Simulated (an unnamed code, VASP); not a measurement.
# SnTe in two plane-wave programs

Aim: how closely do two programs agree when they are given the same cell, functional and k mesh? The cell is taken from a series of runs on this material, whose earlier steps may have relaxed or scaled it; both programs get it as it stands.

Main program and level: unnamed code; plane waves, with VASP 6.6.1 beside it; zone-centre phonons at PBEsol.

**1. Set-up**

Symmetry: P6_3/mmc, No. 194, hexagonal system. Conventional cell: a = 4.304 Å, b = 4.304 Å, c = 7.842 Å, α = 90.00°, β = 90.00°, γ = 120.00°. Sn has 6 Te at 3.17 Å nearest. Nearest to Te lie 6 Sn at 3.17 Å. Farther neighbours and most contacts between anions are not listed.

**2. The unnamed code: zone-centre phonons, PBEsol**

The unnamed code runs on its PAW soft_1 files.

Second derivatives magnify differences that forces hide, and they need a tight electronic threshold.

Contents of input.yaml:

```yaml
crystal:
  lattice:
    - [4.3041086218, 0.0, 0.0]
    - [-2.1520543109, 3.7274674072, 0.0]
    - [0.0, 0.0, 7.8424907179]
  atoms:
    - { symbol: Sn, position: [0.0, 0.0, 0.5] }
    - { symbol: Sn, position: [0.0, 0.0, 0.0] }
    - { symbol: Te, position: [0.3333333333, 0.6666666667, 0.25] }
    - { symbol: Te, position: [0.6666666667, 0.3333333333, 0.75] }
kpoints:
  mp_grid: { grid: [12, 12, 6] }
hamiltonian:
  xc: pbesol
  pseudopotentials: { kind: paw, paw: { folder: soft_1 }, xc_functional: pbe }
scf:
  occupations: { method: methfessel_paxton, width: 0.2 }
output:
  eigenvalues: true
phonons:
  method: dfpt
```

The run is started by

```console
$ dft run input.yaml --threads 4 --pin off --max-ram 10240MiB --backend cpu --events-out ev --progress --plain --runs-dir out
```

Numbers of over 12 decimals in the logs are rounded to 6 here.

Output:

```text
Engine: dft, x86_64-unknown-linux-gnu
Pseudopotentials: kind: paw
Pseudopotential: Sn, paw, valence charge 14, recommended cutoff 420 eV (normal), soft_1/Sn.paw
Pseudopotential: Te, paw, valence charge 16, recommended cutoff 420 eV (normal), soft_1/Te.paw
Functional definition: PBEsol
  exchange = pbesol_x
  correlation = pbesol_c
Crystal: 4 atoms, lattice volume = 125.820 Å³
Basis set: ecut = 420 eV, 2397 PW (Γ), exchange–correlation on 60×60×108 points (8 copies of the dense FFT grid, shifted against one another)
Bands: 36, of which v1, the nominal top of the filled ones, is band 30 counted from 1 (29 counted from 0)
Symmetry: 24 space group operations
k-points: 242 of 864 (irreducible under 2 space group operations, time reversal used)
Non-local potential: Sn, projectors of the file, l = 0: 2, l = 1: 2, l = 2: 2, l = 3: 1
Non-local potential: Te, projectors of the file, l = 0: 2, l = 1: 2, l = 2: 2, l = 3: 1
PAW form: soft (Blöchl's): semilocal exchange-correlation on the pseudo side does not see the compensation charge
PAW frozen core: Sn, regenerated for the run's functional, and the local potential with it (the file was generated under x = pbe(κ = 0.804, μ = 0.219515), c = pbe(β = 0.066725))
PAW frozen core: Te, regenerated for the run's functional, and the local potential with it (the file was generated under x = pbe(κ = 0.804, μ = 0.219515), c = pbe(β = 0.066725))
PAW one-centre angular grid: Sn, 590 points (default); XC on 64 Gauss nodes
PAW one-centre angular grid: Te, 590 points (default); XC on 64 Gauss nodes
Initial density: superposition of atomic densities (chi_scale 0.1, normalization cell, long waves kept (reshape's long-wave potential 0.00 eV rms))
Initial wavefunctions: pseudopotential atomic-orbital guess
Functional: x = pbesol(κ = 0.804, μ = 0.123457), c = pbesol(β = 0.046)
SCF iter   1: F=—  HF=-25703.804160 eV  |F-HF|=—  |Δ(HF+E_count)|=         —  Δρ=1.07e-2  dr2=1.58e-1  ethr=3.10e-3  ⟨swp⟩=8.0  Hψ=37508  notcnv=0
preconditioner: auto → Kerker (q_TF=auto, 2.412 Å⁻¹)  [metal: Δε(μ)=0.056 eV  Ē_g=7.854 eV  σ=0.200 eV  W_gap=0.23  n_scr=36 (ndim 8)  ℏωp=14.8 eV  f_vac=0.000  D(μ)=0.92/eV (n_scr^D=2)]
SCF iter   2: F=—  HF=-25703.790967 eV  |F-HF|=—  |Δ(HF+E_count)|=   1.32e-2  S|Δr|=    0.00e0  Δρ=7.13e-3  dr2=7.56e-2  ethr=2.64e-4  ⟨swp⟩=1.0  Hψ=10656  notcnv=0  defer=25
SCF iter   3: F=—  HF=-25703.782028 eV  |F-HF|=—  |Δ(HF+E_count)|=   8.94e-3  S|Δr|=    0.00e0  Δρ=1.08e-3  dr2=2.32e-3  ethr=1.26e-4  ⟨swp⟩=2.9  Hψ=15882  notcnv=0  defer=25
SCF iter   4: F=—  HF=-25703.782599 eV  |F-HF|=—  |Δ(HF+E_count)|=   5.72e-4  S|Δr|=    0.00e0  Δρ=5.97e-4  dr2=4.72e-4  ethr=3.86e-6  ⟨swp⟩=2.2  Hψ=15794  notcnv=0  defer=25
SCF iter   5: F=—  HF=-25703.782362 eV  |F-HF|=—  |Δ(HF+E_count)|=   2.38e-4  S|Δr|=    0.00e0  Δρ=2.55e-4  dr2=1.62e-4  ethr=7.86e-7  ⟨swp⟩=2.0  Hψ=15464  notcnv=0  defer=25
SCF iter   6: F=—  HF=-25703.782410 eV  |F-HF|=—  |Δ(HF+E_count)|=   4.80e-5  S|Δr|=    0.00e0  Δρ=1.04e-4  dr2=1.71e-5  ethr=2.71e-7  ⟨swp⟩=3.0  Hψ=16524  notcnv=0  defer=25
SCF iter   7: F=—  HF=-25703.782405 eV  |F-HF|=—  |Δ(HF+E_count)|=   4.84e-6  S|Δr|=    0.00e0  Δρ=2.45e-5  dr2=9.86e-7  ethr=2.86e-8  ⟨swp⟩=2.0  Hψ=15753  notcnv=0  defer=25
SCF iter   8: F=—  HF=-25703.782403 eV  |F-HF|=—  |Δ(HF+E_count)|=   1.38e-6  S|Δr|=    0.00e0  Δρ=1.23e-5  dr2=2.26e-7  ethr=1.64e-9  ⟨swp⟩=2.0  Hψ=15766  notcnv=0  defer=25
SCF iter   9: F=—  HF=-25703.782403 eV  |F-HF|=—  |Δ(HF+E_count)|=   1.05e-7  S|Δr|=    0.00e0  Δρ=2.36e-6  dr2=1.44e-8  ethr=3.77e-10  ⟨swp⟩=2.0  Hψ=15756  notcnv=0  defer=25
SCF iter  10: F=—  HF=-25703.782403 eV  |F-HF|=—  |Δ(HF+E_count)|=  7.17e-10  S|Δr|=    0.00e0  Δρ=4.25e-7  dr2=4.79e-10  ethr=2.39e-11  ⟨swp⟩=2.0  Hψ=10936  notcnv=0  defer=25
SCF iter  11: F=—  HF=-25703.782403 eV  |F-HF|=—  |Δ(HF+E_count)|=  4.73e-11  S|Δr|=    0.00e0  Δρ=1.25e-7  dr2=2.62e-11  ethr=1.00e-12  ⟨swp⟩=2.0  Hψ=13300  notcnv=0  defer=25
SCF iter  12: F=-25703.782403 eV  HF=-25703.782403 eV  |F-HF|=1.46e-11  |Δ(HF+E_count)|=  2.18e-11  S|Δr|=    0.00e0  Δρ=2.15e-8  dr2=4.39e-13  ethr=1.00e-12  ⟨swp⟩=11.5  Hψ=47213  notcnv=0
SCF 1 converged in 12 iterations: F = -25703.782403 eV  dr2 = 4.39e-13
  greatest PAW one-centre occupation: 0.998 electrons in one spin orbital (limit 2), on the Te atom at site 3 (counted from 0), in its partial waves of l = 2
DFPT response loops at Γ: preconditioner auto → Kerker (q_TF=auto, 2.412 Å⁻¹) (partly filled bands, converged f_vac=0.009); β = 1.00, the filter's whole step (`scf.mixing.beta` (0.50) is not read by the response loops under this deck's `scf.mixing.preconditioner`; to damp them name `kerker` or `kerker_dos`, under which they read `scf.mixing.beta`, and type it under 1.00, their step now; both keys bind the ground state too); Broyden in place of MSR1
SCF converged after 12 iterations
Stability not checked: this state was not tested for a lower state beside it, because cold or Methfessel-Paxton smearing, or corrected tetrahedra, fill the levels in a way that the test cannot read (fill_not_monotonic; see scf.lower_state_search)
Free energy (F): -25703.782403 eV
Harris-Foulkes:  -25703.782403 eV  (|F-HF|=1.46e-11)
Internal energy: -25703.781254 eV  (E = F + TS)
E sigma→0 (E₀):  -25703.782116 eV
Entropy (-TS):   -0.001150 eV (-0.287 meV/atom)
Fermi energy:    9.458096 eV
--- Per-component energies (eV) ---
  E_band       = -715.967289
  E_kinetic    = 678.519336
  E_local      = -5404.140800  (includes V_loc(G=0)·N_el)
  E_nonlocal   = 430.891058
  E_hartree    = 2689.375895
  E_xc         = -492.796871
  E_vxc        = -364.689806  (∫ρ·V_xc dr)
  E_paw        = -17776.164913  (= ΣΔE_a)
  E_vpaw       = -1435.299593  (= ΣTr[D̂ρ^β])
  E_aug_tail   = 0.000759  (compensation charges beyond the density's cutoff)
  E_ewald      = -5830.785019
  E_core_change = 1.319302  (= ΣΔE_core)
  E_smearing   = -0.001150  (= −TS)
  E_closure    = 0.000000  (closes the sum)
  Σ components = -25703.782403   (vs F -25703.782403, Δ=0.00e0)
--- Band table (eV; the first three rows and the last of 242) ---
  k-point 0: bands = [... 26 lower, 7.6355, 8.0930, 8.0930, 9.5939, 10.5175, 11.2287, 11.2287, 11.6802, ... 2 higher]
  k-point 1: bands = [... 26 lower, 7.6654, 8.0625, 8.0625, 9.3278, 10.7833, 11.2267, 11.2267, 11.6161, ... 2 higher]
  k-point 2: bands = [... 26 lower, 7.7481, 7.9783, 7.9783, 8.8311, 11.2478, 11.2478, 11.2762, 11.4709, ... 2 higher]
  k-point 241: bands = [... 26 lower, 6.2922, 6.2922, 7.9481, 7.9481, 9.6856, 9.6856, 12.4104, 12.4104, ... 2 higher]
--- Phonons (Γ-DFPT): 4 representative perturbations + reference, on 242 of 864 k-points (Σ response iterations 12) ---
  k mesh reduced under 2 symmetry operations, with k and −k counted as one. Each operation leaves every solved perturbation unchanged. A smaller set is not used because it would not reduce the number of displacements times k-points to solve
  ASR residual: 1.892e-4 → 0.000e0 eV/Å²; symmetrization residual: 6.315e-5 eV/Å²
  ASR residual per site (eV/Å²): 1.58e-4 1.58e-4 1.89e-4 1.89e-4
  Γ frequencies (cm⁻¹): 0.00 0.00 0.00 13.07 58.82 58.82 82.30 82.30 87.60 87.60 104.16 135.57
  non-analytic LO–TO correction: not included (Born effective charges unavailable; polar crystals: no LO–TO splitting at Γ)
```

Run time: 72 s. Hardware: 4 threads of Intel Xeon 6975P-C (Granite Rapids), shared host; peak memory 3.2 GiB.

(Continued in part 2 of 2.)

[Lines on the potential files, build, host, timing and source positions are cut from VASP's logs without a mark.]

[Logs are printed without paths, hosts, clocks, repeated set-up lines and the standing remarks that a program may print on its own settings, such as how far it seeks lower states.]

[Hosts, paths, dates, database ids (printed as entryN), source tags and the programs' standing remarks are cut or masked in the printed files.]
